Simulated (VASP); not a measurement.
# LiPb (P4mm) in VASP: further runs

The runs below take LiPb through single point, with PBEsol.

Program: VASP 6.6.1. These are calculated values, not measurements. Logs are shortened: lines on timing, memory, paths and dates and some standing lists are left out, and cuts for length are marked.

**1. The cell of the first run**

Symmetry: P4mm, No. 99, tetragonal system. The conventional cell has a = 3.522 Å, b = 3.522 Å, c = 3.522 Å, α = 90.00°, β = 90.00°, γ = 90.00°. Within 3.7 Å of Li (site symmetry 4mm) lie 8 Pb at 2.79 to 3.36 Å and 6 Li at 3.52 Å. Pb (site symmetry 4mm) has 8 Li at 2.79 to 3.36 Å and 6 Pb at 3.52 Å within 3.7 Å.

**2. Single point, PBEsol (all Pb atoms moved -0.500 Å, as atom 2 along Cartesian [1 0 0])**

Contents of INCAR:

```
ALGO     = Fast           # electronic algorithm
EDIFF    = 1E-6           # SCF threshold, eV
ENCUT    = 520            # plane-wave cutoff, eV
GGA      = PS             # functional
ISIF     = 2              # what is computed and relaxed
ISMEAR   = 0              # smearing method
LASPH    = True           # aspherical terms in the spheres
LCHARG   = False          # write CHGCAR
LREAL    = False          # projectors in reciprocal space
LWAVE    = False          # write WAVECAR
NBANDS   = 16             # bands
NELM     = 100            # most SCF steps
PREC     = Accurate       # precision mode
SIGMA    = 0.15           # smearing width, eV
```

Contents of KPOINTS:

```
k-points
0
Gamma
  14 14 14
```

Contents of POSCAR:

```
LiPb
1.0
    3.5220000000      0.0000000000      0.0000000000
    0.0000000000      3.5220000000      0.0000000000
    0.0000000000      0.0000000000      3.5220000000
Li Pb
1 1
Direct
    0.5000000000      0.5000000000      0.5000000000
   -0.1419647927      0.0000000000      0.0000000000
```

Potentials or basis: VASP PAW PBE potentials, release 64 (Li_sv, Pb_d).

Run with:

```console
$ cat potpaw_PBE.64/Li_sv/POTCAR potpaw_PBE.64/Pb_d/POTCAR > POTCAR
$ mpirun -np 1 vasp_std > vasp.out
```

OUTCAR:

```text
EDIFF = 1E-6
   ENCUT = 520
   GGA = PS
   ISIF = 2
   ISMEAR = 0
   LASPH = True
   LREAL = False
   NELM = 100
   PREC = Accurate

 ion  position               nearest neighbor table
   1  0.500  0.500  0.500-   2 2.79   2 2.79   2 2.79   2 2.79   2 3.36   2 3.36   2 3.36   2 3.36

   2  0.858  0.000  0.000-   1 2.79   1 2.79   1 2.79   1 2.79   1 3.36   1 3.36   1 3.36   1 3.36

  LATTYP: Found a simple cubic cell.
 ALAT       =     3.5220000000

  Lattice vectors:

 A1 = (   3.5220000000,   0.0000000000,   0.0000000000)
 A2 = (   0.0000000000,   3.5220000000,   0.0000000000)
 A3 = (   0.0000000000,   0.0000000000,   3.5220000000)

Analysis of symmetry for initial positions (statically):
=====================================================================
 Subroutine PRICEL returns:
 Original cell was already a primitive cell.

 Routine SETGRP: Setting up the symmetry group for a
 simple cubic supercell.

 Subroutine GETGRP returns: Found  8 space group operations
 (whereof  8 operations were pure point group operations)
 out of a pool of 48 trial point group operations.

The static configuration has the point symmetry C_4v.

Analysis of symmetry for dynamics (positions and initial velocities):
=====================================================================
 Subroutine PRICEL returns:
 Original cell was already a primitive cell.

 Routine SETGRP: Setting up the symmetry group for a
 simple cubic supercell.

 Subroutine GETGRP returns: Found  8 space group operations
 (whereof  8 operations were pure point group operations)
 out of a pool of 48 trial point group operations.

The dynamic configuration has the point symmetry C_4v.

 Subroutine INISYM returns: Found  8 space group operations
 (whereof  8 operations are pure point group operations),
 and found     1 'primitive' translations

----------------------------------------------------------------------------------------

                                     Primitive cell

  volume of cell :      43.6886

  direct lattice vectors                    reciprocal lattice vectors
     3.522000000  0.000000000  0.000000000     0.283929585  0.000000000  0.000000000
     0.000000000  3.522000000  0.000000000     0.000000000  0.283929585  0.000000000
     0.000000000  0.000000000  3.522000000     0.000000000  0.000000000  0.283929585

  length of vectors
[... 82 lines left out ...]
   EDIFF  = 0.1E-05   stopping-criterion for ELM
   LREAL  =      F    real-space projection
   EDIFFG = 0.1E-04   stopping-criterion for IOM
   NSW    =      0    number of steps for IOM
   IBRION =     -1    ionic relax: 0-MD 1-quasi-New 2-CG
   NFREE  =      0    steps in history (QN), initial steepest desc. (CG)
   ISIF   =      2    stress and relaxation
   ISYM   =      2    0-nonsym 1-usesym 2-fastsym
   POTIM  = 0.5000    time-step for ionic-motion
   TEBEG  =    0.0;   TEEND  =   0.0 temperature during run
   PSTRESS=    0.0 pullay stress
   NELECT =      17.0000    total number of electrons
   NUPDOWN=      -1.0000    fix difference up-down
   EMIN   =  10.00;   EMAX   =-10.00  energy-range for DOS
   EFERMI =   0.00;   METHOD = LEGACY
   ISMEAR =     0;   SIGMA  =   0.15  broadening in eV -4-tet -1-fermi 0-gaus
   EFERMI_NEDOS =   21; number of points for ismear=-14 and -15
   IALGO  =     68    algorithm
   IMIX   =      4    mixing-type and parameters
     AMIX     =   0.40;   BMIX     =  1.00
     AMIX_MAG =   1.60;   BMIX_MAG =  1.00
  volume/ion in A,a.u.               =      21.84       147.41
  Fermi-wavevector in a.u.,A,eV,Ry     =   1.195185  2.258572 19.435475  1.428467
  Thomas-Fermi vector in A             =   2.331157
   LORBIT       =      0    0 simple, 1 ext, 2 COOP (PROOUT), +10 PAW based schemes
   GGA     = PS    functional components
   LHFCALC =     F    Hartree Fock is set to
   AEXX    =    0.0000 exact exchange contribution
   IVDW    =     0    specifies the selected vdW correction
   LEPSILON=     F    determine dielectric tensor
   LRPA    =     F    only Hartree local field effects (RPA)
 non-spin polarized calculation
 RMM-DIIS sequential band-by-band and
 Gauss-broadening in eV      SIGMA  =   0.15
  energy-cutoff  :      520.00
  volume of cell :       43.69
 maximum number of plane-waves:      1208
 NGX is ok and might be reduce to    28
   NGX = 13   NGY = 13   NGZ = 13

 number of electron      17.0000015 magnetization

 Free energy of the ion-electron system (eV)
  ---------------------------------------------------
  ext. energy  EPLUGINS =         0.00000000
  ---------------------------------------------------
  free energy    TOTEN  =        -6.37314604 eV

  energy without entropy =       -6.36527284  energy(sigma->0) =       -6.36920944

 E-fermi :   5.4924     XC(G=0):  -9.6039

 val. band max:        5.4807942045   @ k =   0.2857   0.2143   0.0000
 cond. band min:       5.5006244078   @ k =   0.0714   0.2857   0.2143
 fundamental gap:      0.0198302032
 Fermi energy:         5.4923559816

 k-point     1 :       0.0000    0.0000    0.0000
  band No.  band energies     occupation
      1     -40.4866      2.00000
      2     -11.3613      2.00000
      3     -11.3592      2.00000
      4     -11.1159      2.00000
      5     -11.0986      2.00000
      6     -11.0986      2.00000
[... 433 lines left out ...]
      3     -11.2181      2.00000
      4     -11.1522      2.00000
      5     -11.1471      2.00000
      6     -11.1157      2.00000
[... 8 lines left out ...]
     15      15.9997      0.00000
     16      17.6167      0.00000

 [... further k-points ...]

------------------------ aborting loop because EDIFF is reached ----------------------------------------

  FORCE on cell =-STRESS in cart. coord.  units (eV):
  Direction    XX          YY          ZZ          XY          YZ          ZX
  --------------------------------------------------------------------------------------
  -------------------------------------------------------------------------------------
  Total       -0.2306350      0.5196110      0.5196110      0.0000000      0.0000000      0.0000000
  in kB       -8.4580003     19.0555239     19.0555239      0.0000000      0.0000000      0.0000000
  external PRESSURE =       9.8843492 kB  Pullay stress =       0.0000000 kB

 VOLUME and BASIS-vectors are now :
 -----------------------------------------------------------------------------
  energy-cutoff  :      520.00
  volume of cell :       43.69
      direct lattice vectors                 reciprocal lattice vectors
     3.522000000  0.000000000  0.000000000     0.283929585  0.000000000  0.000000000
     0.000000000  3.522000000  0.000000000     0.000000000  0.283929585  0.000000000
     0.000000000  0.000000000  3.522000000     0.000000000  0.000000000  0.283929585

 POSITION                                       TOTAL-FORCE (eV/Angst)
 -----------------------------------------------------------------------------------
      1.76100      1.76100      1.76100        -0.717661     -0.000000      0.000000
      3.02200      0.00000      0.00000         0.717661      0.000000     -0.000000
 -----------------------------------------------------------------------------------
    total drift:                               -0.000132      0.000000      0.000000

  FREE ENERGIE OF THE ION-ELECTRON SYSTEM (eV)
  ---------------------------------------------------
  free  energy   TOTEN  =        -6.3731460364 eV

  energy  without entropy=       -6.3652728448  energy(sigma->0) =       -6.36920944
```

OSZICAR:

```text
N       E                     dE             d eps       ncg     rms          rms(c)
DAV:   1     0.121823198522E+03    0.12182E+03   -0.71041E+03  9232   0.114E+03
DAV:   2     0.244718893615E+01   -0.11938E+03   -0.11416E+03  9888   0.301E+02
DAV:   3    -0.626130799493E+01   -0.87085E+01   -0.86006E+01 17520   0.707E+01
DAV:   4    -0.644172177370E+01   -0.18041E+00   -0.17970E+00 10864   0.844E+00
DAV:   5    -0.644901247119E+01   -0.72907E-02   -0.72822E-02 15096   0.172E+00    0.134E+00
RMM:   6    -0.638799416210E+01    0.61018E-01   -0.61159E-02 11625   0.311E+00    0.650E-01
RMM:   7    -0.637312486607E+01    0.14869E-01   -0.39715E-02 11615   0.189E+00    0.170E-01
RMM:   8    -0.637290200192E+01    0.22286E-03   -0.94140E-03 15161   0.105E+00    0.417E-02
RMM:   9    -0.637310886041E+01   -0.20686E-03   -0.25895E-03 16664   0.426E-01    0.364E-02
RMM:  10    -0.637312355978E+01   -0.14699E-04   -0.54965E-04 14726   0.302E-01    0.199E-02
RMM:  11    -0.637313393759E+01   -0.10378E-04   -0.29178E-04 16231   0.164E-01    0.922E-03
RMM:  12    -0.637313940946E+01   -0.54719E-05   -0.79454E-05 16263   0.898E-02    0.442E-03
RMM:  13    -0.637314341498E+01   -0.40055E-05   -0.39713E-05 17206   0.532E-02    0.283E-03
RMM:  14    -0.637314537690E+01   -0.19619E-05   -0.17620E-05 15149   0.296E-02    0.285E-03
RMM:  15    -0.637314603639E+01   -0.65950E-06   -0.82805E-06 13968   0.201E-02
   1 F= -.63731460E+01 E0= -.63692094E+01  d E =-.787319E-02
```

stdout:

```text
POSCAR found type information on POSCAR LiPb
 POSCAR found :  2 types and       2 ions
 scaLAPACK will be used
 -----------------------------------------------------------------------------
|                                                                             |
|                                                                             |
|     You enforced a specific xc type in the INCAR file but a different       |
|     I HOPE YOU KNOW WHAT YOU ARE DOING!                                     |
|                                                                             |
 -----------------------------------------------------------------------------

 LDA part: xc-table for (Slater+PW92), standard interpolation
 POSCAR, INCAR and KPOINTS ok, starting setup
 FFT: planning ... GRIDC
 FFT: planning ... GRID_SOFT
 FFT: planning ... GRID
 WAVECAR not read
 entering main loop
```

It took 2.3 min on 1 thread of Intel Xeon Platinum 8488C (Sapphire Rapids), shared host; peak memory 0.3 GiB.

Results:

- Free energy: -6.3731 eV
- Largest force: 0.718 eV/Å
- Band gap on the k mesh: zero (an odd number of electrons rules out a gap without spin polarisation)

Forces on the atoms (eV/Å):
```
Li  -0.718  0.000  0.000
Pb   0.718  0.000  0.000
```

Caveat: the cell differs from its parent crystal (all Pb atoms moved -0.500 Å, as atom 2 along Cartesian [1 0 0]); the cutoff is under 1.25 times the usual one of these potentials, so pressure, stress and relaxed cells hold a basis-set (Pulay) error; the PAW data sets were made with another functional, which shifts forces and pressure a little; spin-orbit coupling is left out, which moves the levels of the heavy elements.

**3. Single point, PBEsol (all Pb atoms moved +0.375 Å, as atom 2 along Cartesian [1 0 0])**

Contents of INCAR:

```
  PREC = Accurate
  ENCUT = 520
  EDIFF = 1E-6
  ISMEAR = 0
  SIGMA = 0.15
  LREAL = False
  LASPH = True
  NELM = 80
  ALGO = Fast
  ISIF = 2
  LWAVE = False
  LCHARG = False
  GGA = PS
  NBANDS = 16
```

Contents of KPOINTS:

```
regular mesh
0
Gamma
  14 14 14
```

POSCAR, as its differences from that of step 2:

```diff
@@ -9,2 +9,2 @@
     0.5000000000      0.5000000000      0.5000000000
-   -0.1419647927      0.0000000000      0.0000000000
+    0.1064735945      0.0000000000      0.0000000000
```

Potentials or basis: VASP PAW PBE potentials, release 64 (Li_sv, Pb_d).

Run with:

```console
$ cat potpaw_PBE.64/Li_sv/POTCAR potpaw_PBE.64/Pb_d/POTCAR > POTCAR
$ mpirun -np 1 vasp_std > vasp.out
```

OUTCAR:

```text
PREC = Accurate
   ENCUT = 520
   EDIFF = 1E-6
   ISMEAR = 0
   LREAL = False
   LASPH = True
   NELM = 80
   ISIF = 2
   GGA = PS

 ion  position               nearest neighbor table
   1  0.500  0.500  0.500-   2 2.85   2 2.85   2 2.85   2 2.85   2 3.28   2 3.28   2 3.28   2 3.28

   2  0.106  0.000  0.000-   1 2.85   1 2.85   1 2.85   1 2.85   1 3.28   1 3.28   1 3.28   1 3.28

  LATTYP: Found a simple cubic cell.
 ALAT       =     3.5220000000

  Lattice vectors:

[... 645 lines left out ...]
------------------------ aborting loop because EDIFF is reached ----------------------------------------

  FORCE on cell =-STRESS in cart. coord.  units (eV):
  Direction    XX          YY          ZZ          XY          YZ          ZX
  --------------------------------------------------------------------------------------
  -------------------------------------------------------------------------------------
  Total       -0.1729590      0.2505828      0.2505828     -0.0000000      0.0000000     -0.0000000
  in kB       -6.3428667      9.1895404      9.1895404     -0.0000000      0.0000000     -0.0000000
  external PRESSURE =       4.0120714 kB  Pullay stress =       0.0000000 kB

 VOLUME and BASIS-vectors are now :
 -----------------------------------------------------------------------------
  energy-cutoff  :      520.00
  volume of cell :       43.69
      direct lattice vectors                 reciprocal lattice vectors
     3.522000000  0.000000000  0.000000000     0.283929585  0.000000000  0.000000000
     0.000000000  3.522000000  0.000000000     0.000000000  0.283929585  0.000000000
     0.000000000  0.000000000  3.522000000     0.000000000  0.000000000  0.283929585

 POSITION                                       TOTAL-FORCE (eV/Angst)
 -----------------------------------------------------------------------------------
      1.76100      1.76100      1.76100         0.563755      0.000000      0.000000
      0.37500      0.00000      0.00000        -0.563755      0.000000     -0.000000
 -----------------------------------------------------------------------------------
    total drift:                                0.000089      0.000000     -0.000000

  FREE ENERGIE OF THE ION-ELECTRON SYSTEM (eV)
  ---------------------------------------------------
  free  energy   TOTEN  =        -6.4534332304 eV

  energy  without entropy=       -6.4453912754  energy(sigma->0) =       -6.44941225
```

OSZICAR:

```text
N       E                     dE             d eps       ncg     rms          rms(c)
DAV:   1     0.122686212813E+03    0.12269E+03   -0.71467E+03  9216   0.115E+03
DAV:   2     0.232790866397E+01   -0.12036E+03   -0.11522E+03  9848   0.302E+02
DAV:   3    -0.633504747203E+01   -0.86630E+01   -0.85517E+01 17584   0.707E+01
DAV:   4    -0.651710629765E+01   -0.18206E+00   -0.18140E+00 10824   0.849E+00
DAV:   5    -0.652382854547E+01   -0.67222E-02   -0.67193E-02 15144   0.168E+00    0.131E+00
RMM:   6    -0.646710661791E+01    0.56722E-01   -0.59837E-02 11603   0.307E+00    0.637E-01
RMM:   7    -0.645359716972E+01    0.13509E-01   -0.35703E-02 11665   0.181E+00    0.173E-01
RMM:   8    -0.645319789645E+01    0.39927E-03   -0.77824E-03 15079   0.988E-01    0.343E-02
RMM:   9    -0.645339161642E+01   -0.19372E-03   -0.22043E-03 16727   0.391E-01    0.335E-02
RMM:  10    -0.645341622305E+01   -0.24607E-04   -0.49858E-04 14777   0.283E-01    0.203E-02
RMM:  11    -0.645341753603E+01   -0.13130E-05   -0.22575E-04 15695   0.156E-01    0.671E-03
RMM:  12    -0.645342737409E+01   -0.98381E-05   -0.10630E-04 17118   0.100E-01    0.288E-03
RMM:  13    -0.645343060304E+01   -0.32290E-05   -0.31292E-05 16534   0.436E-02    0.116E-03
RMM:  14    -0.645343225416E+01   -0.16511E-05   -0.13691E-05 14628   0.268E-02    0.132E-03
RMM:  15    -0.645343323038E+01   -0.97623E-06   -0.73930E-06 13746   0.184E-02
   1 F= -.64534332E+01 E0= -.64494123E+01  d E =-.804195E-02
```

Run time: 2.5 min. Hardware: 1 thread of Intel Xeon Platinum 8488C (Sapphire Rapids), shared host; peak memory 0.3 GiB.

Results:

```yaml
Free_energy: -6.4534 eV
Largest_force: 0.564 eV/Å
Band_gap_on_the_k_mesh: zero (an odd number of electrons rules out a gap without spin polarisation)
```

Forces in eV/Å, atoms in the order of the input:
```
Li   0.564  0.000  0.000
Pb  -0.564  0.000  0.000
```

Levels at points of the mesh, in eV from the Fermi level:
```
           k point  band 7  band 8  band 9  band 10  band 11  band 12
(0.00, 0.00, 0.00)  -10.57    2.25    2.25     2.53     5.41     6.30
(0.50, 0.00, 0.00)   -9.03   -3.98    4.38     4.38     6.13     7.76
(0.00, 0.50, 0.00)   -9.05   -3.99    4.51     4.65     6.39     6.93
(0.50, 0.50, 0.00)   -7.37   -2.75   -2.69     2.20     6.47     8.41
(0.00, 0.50, 0.50)   -7.32   -2.83   -2.83     2.38     6.55     8.71
(0.50, 0.50, 0.50)   -5.75   -0.80   -0.80    -0.54     2.60     2.81
```

Caveat: the cell differs from its parent crystal (all Pb atoms moved +0.375 Å, as atom 2 along Cartesian [1 0 0]); the cutoff is under 1.25 times the usual one of these potentials, so pressure, stress and relaxed cells hold a basis-set (Pulay) error; the PAW data sets were made with another functional, which shifts forces and pressure a little; spin-orbit coupling is left out, which moves the levels of the heavy elements.

**4. Single point, PBEsol (all Pb atoms moved -0.250 Å, as atom 2 along Cartesian [1 0 0])**

Contents of INCAR:

```
SYSTEM = LiPb
PREC = Accurate ; ENCUT = 520
EDIFF = 1E-6 ; ISMEAR = 0
SIGMA = 0.15 ; LREAL = .FALSE.
LASPH = .TRUE. ; NELM = 60
ALGO = Fast ; ISIF = 2
LWAVE = .FALSE. ; LCHARG = .FALSE.
GGA = PS ; NBANDS = 16
```

Contents of KPOINTS:

```
Automatic mesh
0
G
  14 14 14
  0 0 0
```

POSCAR, as its differences from that of step 3:

```diff
@@ -9,2 +9,2 @@
     0.5000000000      0.5000000000      0.5000000000
-    0.1064735945      0.0000000000      0.0000000000
+   -0.0709823964      0.0000000000      0.0000000000
```

Run with:

```console
$ cat potpaw_PBE.64/Li_sv/POTCAR potpaw_PBE.64/Pb_d/POTCAR > POTCAR
$ mpirun -np 1 vasp_std > vasp.out
```

It took 2.6 min on 1 thread of Intel Xeon Platinum 8488C (Sapphire Rapids), shared host; peak memory 0.3 GiB.

It converged, with:

```
Free energy            : -6.5131 eV
Largest force          : 0.388 eV/Å
Band gap on the k mesh : zero (an odd number of electrons rules out a gap without spin polarisation)
```

Forces in eV/Å, atoms in the order of the input:
```
Li  -0.388  0.000  0.000
Pb   0.388  0.000  0.000
```

Levels at points of the mesh, in eV from the Fermi level:
| k point | band 7 | band 8 | band 9 | band 10 | band 11 | band 12 |
| --- | --- | --- | --- | --- | --- | --- |
| (0.00, 0.00, 0.00) | -10.57 | 2.28 | 2.28 | 2.41 | 5.53 | 6.37 |
| (0.50, 0.00, 0.00) | -9.03 | -4.00 | 4.53 | 4.53 | 6.08 | 7.56 |
| (0.00, 0.50, 0.00) | -9.04 | -4.00 | 4.58 | 4.66 | 6.21 | 7.13 |
| (0.50, 0.50, 0.00) | -7.33 | -2.77 | -2.74 | 2.27 | 6.52 | 8.44 |
| (0.00, 0.50, 0.50) | -7.31 | -2.81 | -2.81 | 2.35 | 6.55 | 8.58 |
| (0.50, 0.50, 0.50) | -5.72 | -0.69 | -0.69 | -0.57 | 2.57 | 2.66 |

Caveat: the cell differs from its parent crystal (all Pb atoms moved -0.250 Å, as atom 2 along Cartesian [1 0 0]); the cutoff is under 1.25 times the usual one of these potentials, so pressure, stress and relaxed cells hold a basis-set (Pulay) error; the PAW data sets were made with another functional, which shifts forces and pressure a little; spin-orbit coupling is left out, which moves the levels of the heavy elements.

**5. Overview**

| cell | gap on the mesh (eV) | largest force (eV/Å) |
| --- | --- | --- |
| as given, atomic positions A | none | 0.72 |
| as given, atomic positions B | none | 0.56 |
| as given, atomic positions C | none | 0.39 |

Alike in all rows: task single point; level PBEsol; potentials or basis VASP PAW PBE potentials, release 64 (Li_sv, Pb_d); no spin polarisation; k mesh 14 × 14 × 14; cutoff (eV) 520; smearing gaussian 0.15 eV.

Caveats: the cutoff is under 1.25 times the usual one of these potentials, so pressure, stress and relaxed cells hold a basis-set (Pulay) error; the PAW data sets were made with another functional, which shifts forces and pressure a little; spin-orbit coupling is left out, which moves the levels of the heavy elements.

Absolute energies hang on the potentials; compare differences alone.

The gap in the log of VASP goes by the Fermi energy; the results here count the filled bands.